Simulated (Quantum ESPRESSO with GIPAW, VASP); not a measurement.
# Shieldings of RbCl, code against code

The database entry behind the starting cell differs from later determinations by our own check (about 0.5 % short), so it need not match the best structure at ambient conditions.

The same structure and functional (PBE) go through two programs with their own PAW files. All values are calculated, scalar-relativistic and without spin-orbit coupling, include the cores, and leave out the macroscopic shape term.

Space group Fm-3m (No. 225); atoms are numbered in the order of the file.

```xyz
2
Lattice="0.0000 3.2740 3.2740 3.2740 0.0000 3.2740 3.2740 3.2740 0.0000" Properties=species:S:1:pos:R:3 pbc="T T T"
Rb    0.0000    0.0000    0.0000
Cl    3.2740    3.2740    3.2740
```

- VASP 6.6.1: LCHIMAG, datasets Rb_sv and Cl (PBE 64), 370 eV, mesh 6×6×6
- gipaw.x (a patched development version of Quantum ESPRESSO): pslibrary recipes Rb spn and Cl n, 55 Ry, mesh 6×6×6

**Question.** How far do the isotropic shieldings agree, site by site?

| site | like atoms | σ VASP (ppm) | σ gipaw.x (ppm) |
| --- | --- | --- | --- |
| Rb1 | 1 | 3045.1 | 3024.0 |
| Cl2 | 1 | 861.6 | 858.5 |

VASP and gipaw.x, which both use linear response, differ by +21.1 ppm on Rb1 and by +3.1 ppm on Cl2, the extremes here. Their PAW files differ in radii and partial waves, and each program takes off its own shape term; no run here tells those causes apart. VASP's shape term for a sphere would add 10.4 ppm to every site.

Measured cost of this study's runs, whether or not they are used above (PBE, RbCl, 2 atoms, k-mesh 6×6×6), on shared hosts:

| program | run | cutoff | hardware | wall time |
| --- | --- | --- | --- | --- |
| Quantum ESPRESSO's pw.x | SCF | 55 Ry | 2 MPI ranks of Arm Neoverse V2 | 11 s |
| Quantum ESPRESSO's gipaw.x | NMR shieldings | 55 Ry | 2 MPI ranks of Arm Neoverse V2 | 90 s |
| VASP | NMR shieldings and field gradients | 370 eV | 4 MPI ranks of Intel Xeon Platinum 8559C (Emerald Rapids) | not given |

Each time is that of one step. Some steps read the files of earlier runs, which need not all be listed here.

[Logs are printed without paths, hosts, clocks, repeated set-up lines and the standing remarks that a program may print on its own settings, such as how far it seeks lower states.]

[Hosts, paths, dates, database ids (printed as entryN), source tags and the programs' standing remarks are cut or masked in the printed files.]

[This study's Quantum ESPRESSO runs used a patched development version (8.0dev).]
